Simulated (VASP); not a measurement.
# TaCo (Pm-3m) in VASP: further runs, part 2 of 2

VASP 6.6.1. Earlier steps stand in the parts before.

## (4) Single point, r2SCAN, collinear spin, typed start

This run uses another cell than the first one, of 15.35 Å³/atom, 1.060 times its volume.

File POSCAR:

```
TaCo
1.0
    3.1315459569      0.0000000000      0.0000000000
    0.0000000000      3.1315459569      0.0000000000
    0.0000000000      0.0000000000      3.1315459569
Ta Co
1 1
Direct
    0.0000000000      0.0000000000      0.0000000000
    0.5000000000      0.5000000000      0.5000000000
```

File INCAR.step1:

```
SYSTEM = TaCo
ALGO     = Normal         ! electronic algorithm
EDIFF    = 1E-4           ! SCF threshold, eV
ENCUT    = 520            ! plane-wave cutoff, eV
GGA      = PE             ! functional
ISMEAR   = 0              ! smearing method
ISPIN    = 2              ! spin polarisation
LASPH    = .True.         ! aspherical terms in the spheres
LCHARG   = .False.        ! write CHGCAR
LMAXMIX  = 4              ! l up to which the mixer works
LREAL    = .False.        ! projectors in reciprocal space
LWAVE    = .True.         ! write WAVECAR
MAGMOM   = 0.2 1.86       ! initial moments
NBANDS   = 21             ! bands
NELM     = 150            ! most SCF steps
PREC     = Accurate       ! precision mode
SIGMA    = 0.1            ! smearing width, eV
```

File INCAR.step2:

```
SYSTEM = TaCo
ALGO     = Normal         ! electronic algorithm
EDIFF    = 1E-6           ! SCF threshold, eV
ENCUT    = 520            ! plane-wave cutoff, eV
ISIF     = 2              ! what is computed and relaxed
ISMEAR   = 0              ! smearing method
ISPIN    = 2              ! spin polarisation
ISTART   = 1            
LASPH    = .True.         ! aspherical terms in the spheres
LCHARG   = .True.         ! write CHGCAR
LELF     = .True.         ! ELF
LMAXMIX  = 4              ! l up to which the mixer works
LMIXTAU  = .True.       
LORBIT   = 11             ! projections on sites
LREAL    = .False.        ! projectors in reciprocal space
LVHAR    = .True.       
LWAVE    = .False.        ! write WAVECAR
MAGMOM   = 0.2 1.86       ! initial moments
METAGGA  = R2SCAN         ! meta-GGA
NBANDS   = 21             ! bands
NELM     = 150            ! most SCF steps
PREC     = Accurate       ! precision mode
SIGMA    = 0.1            ! smearing width, eV
```

File KPOINTS:

```
k-points
0
Gamma
  14 14 14
  0 0 0
```

Potentials or basis: VASP PAW PBE potentials, release 64 (Ta_pv, Co).

Command:

```console
$ cat potpaw_PBE.64/Ta_pv/POTCAR potpaw_PBE.64/Co/POTCAR > POTCAR
$ cp INCAR.step1 INCAR
$ mpirun -np 1 vasp_std > vasp.out
$ cp INCAR.step2 INCAR
$ mpirun -np 1 vasp_std > vasp.out
```

OUTCAR:

```text
SYSTEM = TaCo
   EDIFF = 1E-6
   ENCUT = 520
   ISIF = 2
   ISMEAR = 0
   ISPIN = 2
   ISTART = 1
   LASPH = .True.
   LORBIT = 11
   LREAL = .False.
   METAGGA = R2SCAN
   NELM = 150
   PREC = Accurate

 ion  position               nearest neighbor table
   1  0.000  0.000  0.000-   2 2.71   2 2.71   2 2.71   2 2.71   2 2.71   2 2.71   2 2.71   2 2.71

   2  0.500  0.500  0.500-   1 2.71   1 2.71   1 2.71   1 2.71   1 2.71   1 2.71   1 2.71   1 2.71

  LATTYP: Found a simple cubic cell.
 ALAT       =     3.1315459569

  Lattice vectors:

 A1 = (   3.1315459569,   0.0000000000,   0.0000000000)
 A2 = (   0.0000000000,   3.1315459569,   0.0000000000)
 A3 = (   0.0000000000,   0.0000000000,   3.1315459569)

Analysis of symmetry for initial positions (statically):
=====================================================================
 Subroutine PRICEL returns:
 Original cell was already a primitive cell.

 Routine SETGRP: Setting up the symmetry group for a
 simple cubic supercell.

 Subroutine GETGRP returns: Found 48 space group operations
 (whereof 48 operations were pure point group operations)
 out of a pool of 48 trial point group operations.

The static configuration has the point symmetry O_h .
[... 769 lines left out ...]
      2     -28.4967      1.00000
      3     -28.4967      1.00000
      4      -2.0067      1.00000
      5       3.4603      1.00000
      6       3.4605      1.00000
[... 565 lines left out ...]
     20      23.3679      0.00000
     21      26.0322      0.00000

 [... further k-points ...]
[... 5 lines left out ...]
  --------------------------------------------------------------------------------------
  -------------------------------------------------------------------------------------
  Total       -2.1414883     -2.1414883     -2.1414883     -0.0000000      0.0000000      0.0000000
  in kB     -111.7248865   -111.7248865   -111.7248865     -0.0000000      0.0000000      0.0000000
  external PRESSURE =    -111.7248865 kB  Pullay stress =       0.0000000 kB

 VOLUME and BASIS-vectors are now :
 -----------------------------------------------------------------------------
  energy-cutoff  :      520.00
  volume of cell :       30.71
      direct lattice vectors                 reciprocal lattice vectors
     3.131545957  0.000000000  0.000000000     0.319331095  0.000000000  0.000000000
     0.000000000  3.131545957  0.000000000     0.000000000  0.319331095  0.000000000
     0.000000000  0.000000000  3.131545957     0.000000000  0.000000000  0.319331095

 POSITION                                       TOTAL-FORCE (eV/Angst)
 -----------------------------------------------------------------------------------
      0.00000      0.00000      0.00000         0.000000      0.000000      0.000000
      1.56577      1.56577      1.56577         0.000000      0.000000      0.000000
 -----------------------------------------------------------------------------------
    total drift:                                0.000000      0.000000     -0.000000

  FREE ENERGIE OF THE ION-ELECTRON SYSTEM (eV)
  ---------------------------------------------------
  free  energy   TOTEN  =       -62.1625024573 eV

  energy  without entropy=      -62.1598221660  energy(sigma->0) =      -62.16116231

 total charge

# of ion       s       p       d       tot
------------------------------------------
    1        0.364   6.196   2.185   8.746
    2        0.519   0.527   7.179   8.225
--------------------------------------------------
tot          0.883   6.723   9.364  16.971

 magnetization (x)

# of ion       s       p       d       tot
------------------------------------------
    1       -0.001  -0.013   0.193   0.178
    2        0.039   0.000   1.684   1.724
--------------------------------------------------
tot          0.038  -0.013   1.877   1.902
```

OUTCAR.step1:

```text
SYSTEM = TaCo
   EDIFF = 1E-4
   ENCUT = 520
   GGA = PE
   ISMEAR = 0
   ISPIN = 2
[... 1397 lines left out ...]
      0.00000      0.00000      0.00000         0.000000      0.000000      0.000000
      1.56577      1.56577      1.56577         0.000000      0.000000      0.000000
 -----------------------------------------------------------------------------------
    total drift:                                0.000000      0.000000     -0.000000

  FREE ENERGIE OF THE ION-ELECTRON SYSTEM (eV)
  ---------------------------------------------------
  free  energy   TOTEN  =       -19.0458126665 eV

  energy  without entropy=      -19.0410595247  energy(sigma->0) =      -19.04343610
```

OSZICAR.step1:

```text
N       E                     dE             d eps       ncg     rms          rms(c)
DAV:   1     0.130154866385E+03    0.13015E+03   -0.94421E+03 10208   0.106E+03
DAV:   2    -0.155553544273E+02   -0.14571E+03   -0.13796E+03 10540   0.273E+02
DAV:   3    -0.207889767168E+02   -0.52336E+01   -0.50908E+01 11691   0.555E+01
DAV:   4    -0.208501719272E+02   -0.61195E-01   -0.61106E-01 11608   0.559E+00
DAV:   5    -0.208516590008E+02   -0.14871E-02   -0.14870E-02 11630   0.946E-01    0.178E+01
DAV:   6    -0.271400346428E+02   -0.62884E+01   -0.33830E+01 11325   0.801E+01    0.269E+01
DAV:   7    -0.191214157997E+02    0.80186E+01   -0.10962E+01 11895   0.496E+01    0.508E+00
DAV:   8    -0.191652302654E+02   -0.43814E-01   -0.96457E-01 14339   0.784E+00    0.442E+00
DAV:   9    -0.190367487700E+02    0.12848E+00   -0.33221E-01 12818   0.712E+00    0.153E+00
DAV:  10    -0.190467565798E+02   -0.10008E-01   -0.29285E-02 14609   0.190E+00    0.657E-01
DAV:  11    -0.190427350628E+02    0.40215E-02   -0.62079E-03 13345   0.831E-01    0.594E-01
DAV:  12    -0.190457428815E+02   -0.30078E-02   -0.38875E-03 13251   0.727E-01    0.120E-01
DAV:  13    -0.190458126665E+02   -0.69785E-04   -0.17367E-04  8653   0.122E-01
   1 F= -.19045813E+02 E0= -.19043436E+02  d E =-.475314E-02  mag=     1.7985
```

Wall time 3.9 min (1 thread of Intel Xeon Platinum 8259CL at 2.50GHz (Skylake/Cascade Lake), shared host); peak memory 0.25 GiB.

Results:

```yaml
Free_energy: -62.1625 eV
Pressure: -11.2 GPa
Band_gap_on_the_k_mesh: none (metal or under the smearing width)
Net_moment: 1.87 μB per cell
Site_moments: Ta +0.18; Co +1.72 μB
Valence_electrons_inside_the_program's_atomic_spheres: Ta 8.75; Co 8.22
```

Levels at points of the mesh, in eV from the Fermi level:
Spin up:
| k point | band 7 | band 8 | band 9 | band 10 | band 11 | band 12 | band 13 | band 14 | band 15 | band 16 |
| --- | --- | --- | --- | --- | --- | --- | --- | --- | --- | --- |
| (0.00, 0.00, 0.00) | -2.68 | -2.68 | -2.68 | -0.65 | -0.65 | 4.01 | 4.01 | 4.01 | 8.03 | 8.03 |
| (0.50, 0.00, 0.00) | -2.73 | -2.73 | -2.38 | -1.92 | -1.79 | 0.65 | 0.65 | 3.62 | 5.42 | 10.51 |
| (0.50, 0.50, 0.00) | -3.48 | -3.00 | -2.17 | 0.26 | 0.26 | 0.36 | 3.01 | 3.01 | 5.03 | 8.32 |
| (0.50, 0.50, 0.50) | -3.04 | -3.04 | -3.04 | -2.98 | -2.98 | 5.05 | 5.20 | 5.20 | 7.42 | 7.42 |
Spin down:
```csv
k point,band 5,band 6,band 7,band 8,band 9,band 10,band 11,band 12,band 13,band 14
"(0.00, 0.00, 0.00)",-3.62,-3.62,-1.57,-1.57,-1.57,1.97,1.97,4.24,4.24,4.24
"(0.50, 0.00, 0.00)",-4.08,-1.58,-1.58,-1.25,-1.15,-0.82,0.69,0.69,1.49,3.70
"(0.50, 0.50, 0.00)",-4.42,-2.62,-2.62,0.16,0.16,1.22,1.24,1.33,3.45,3.45
"(0.50, 0.50, 0.50)",-3.17,-3.17,-2.34,-2.34,-2.34,1.26,1.26,5.67,5.67,5.70
```

Caveat: the PAW data sets were made with another functional, which shifts forces and pressure a little.
